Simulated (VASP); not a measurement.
# VASP 6.6.1 run: BiSb

INCAR

```
EDIFF = 1E-7
NSW = 0
NELM = 54
ENCUT = 200
ISIF = 2
LASPH = .TRUE.
LCHARG = .FALSE.
IBRION = -1
LWAVE = .FALSE.
LREAL = .FALSE.
NBANDS = 17
SIGMA = 0.02
ISMEAR = -1
PREC = Accurate
GGA = PE
```

KPOINTS

```
KPOINTS created by Atomic Simulation Environment
0
Gamma
8 8 8
0 0 0
```

POSCAR

```
Sb Bi
 1.0000000000000000
     2.1587959412696662    1.2463814178175132    3.8162872014000002
    -2.1587959412696662    1.2463814178175132    3.8162872014000002
     0.0000000000000000   -2.4927628356350264    3.8162872014000002
 Sb  Bi
   1   1
Cartesian
  0.0000000000000001  0.0000000000000000  8.7494223233199602
 -0.0000000000000000 -0.0000000000000000  2.6994238249168752
```

The recommended PBE PAW datasets give the neutral cell 20 valence electrons.

Command

```
mpirun -np 1 vasp_std
```

Task: Predict the outcome of this run.

Result: It converged. Results: gap between bands v and c on the k mesh -0.06 eV (bands overlap: a metal); least direct gap on the k mesh 0.37 eV; pressure -7.6 GPa; largest force 0.24 eV/Å. Band v is the last that the valence electrons fill when counted band by band, and c is the next.

OSZICAR

```
N       E                     dE             d eps       ncg     rms          rms(c)
DAV:   1     0.916572255791E+02    0.91657E+02   -0.64136E+03  2402   0.571E+02
DAV:   2    -0.381211726220E+01   -0.95469E+02   -0.94236E+02  2702   0.199E+02
DAV:   3    -0.774349268081E+01   -0.39314E+01   -0.39242E+01  2627   0.461E+01
DAV:   4    -0.779022650271E+01   -0.46734E-01   -0.46729E-01  3001   0.516E+00
DAV:   5    -0.779087817501E+01   -0.65167E-03   -0.65166E-03  2632   0.473E-01    0.268E+00
DAV:   6    -0.775856414146E+01    0.32314E-01   -0.10073E-01  2686   0.227E+00    0.155E+00
DAV:   7    -0.775850010247E+01    0.64039E-04   -0.25204E-02  2639   0.109E+00    0.665E-01
DAV:   8    -0.775898280244E+01   -0.48270E-03   -0.29964E-03  2447   0.300E-01    0.546E-02
DAV:   9    -0.775897307832E+01    0.97241E-05   -0.19394E-04  2636   0.809E-02    0.257E-02
DAV:  10    -0.775899106705E+01   -0.17989E-04   -0.41206E-05  2539   0.555E-02    0.747E-03
DAV:  11    -0.775899147198E+01   -0.40493E-06   -0.38182E-06  2715   0.888E-03    0.599E-03
DAV:  12    -0.775899067524E+01    0.79674E-06   -0.91866E-07  2433   0.751E-03    0.722E-04
DAV:  13    -0.775899097602E+01   -0.30078E-06   -0.56767E-08  1773   0.135E-03    0.501E-04
DAV:  14    -0.775899095674E+01    0.19277E-07   -0.97449E-09  1195   0.619E-04
   1 F= -.77589910E+01 E0= -.77587884E+01  d E =-.405026E-03
```

Standard output (part)

```
POSCAR found type information on POSCAR SbBi
 POSCAR found :  2 types and       2 ions
 LDA part: xc-table for (Slater+PW92), standard interpolation
 POSCAR, INCAR and KPOINTS ok, starting setup
 WAVECAR not read
 entering main loop
```

These settings aren't sound, so the numbers aren't properties of the crystal.

On sound settings PBE gives a gap of -0.07 eV on its mesh and a pressure of 5.8 GPa for the intended cell.

Cost: the VASP run behind this (2 atoms in its input) took 14 s on one MPI rank of Intel Xeon Platinum 8488C. The host was shared with other jobs.
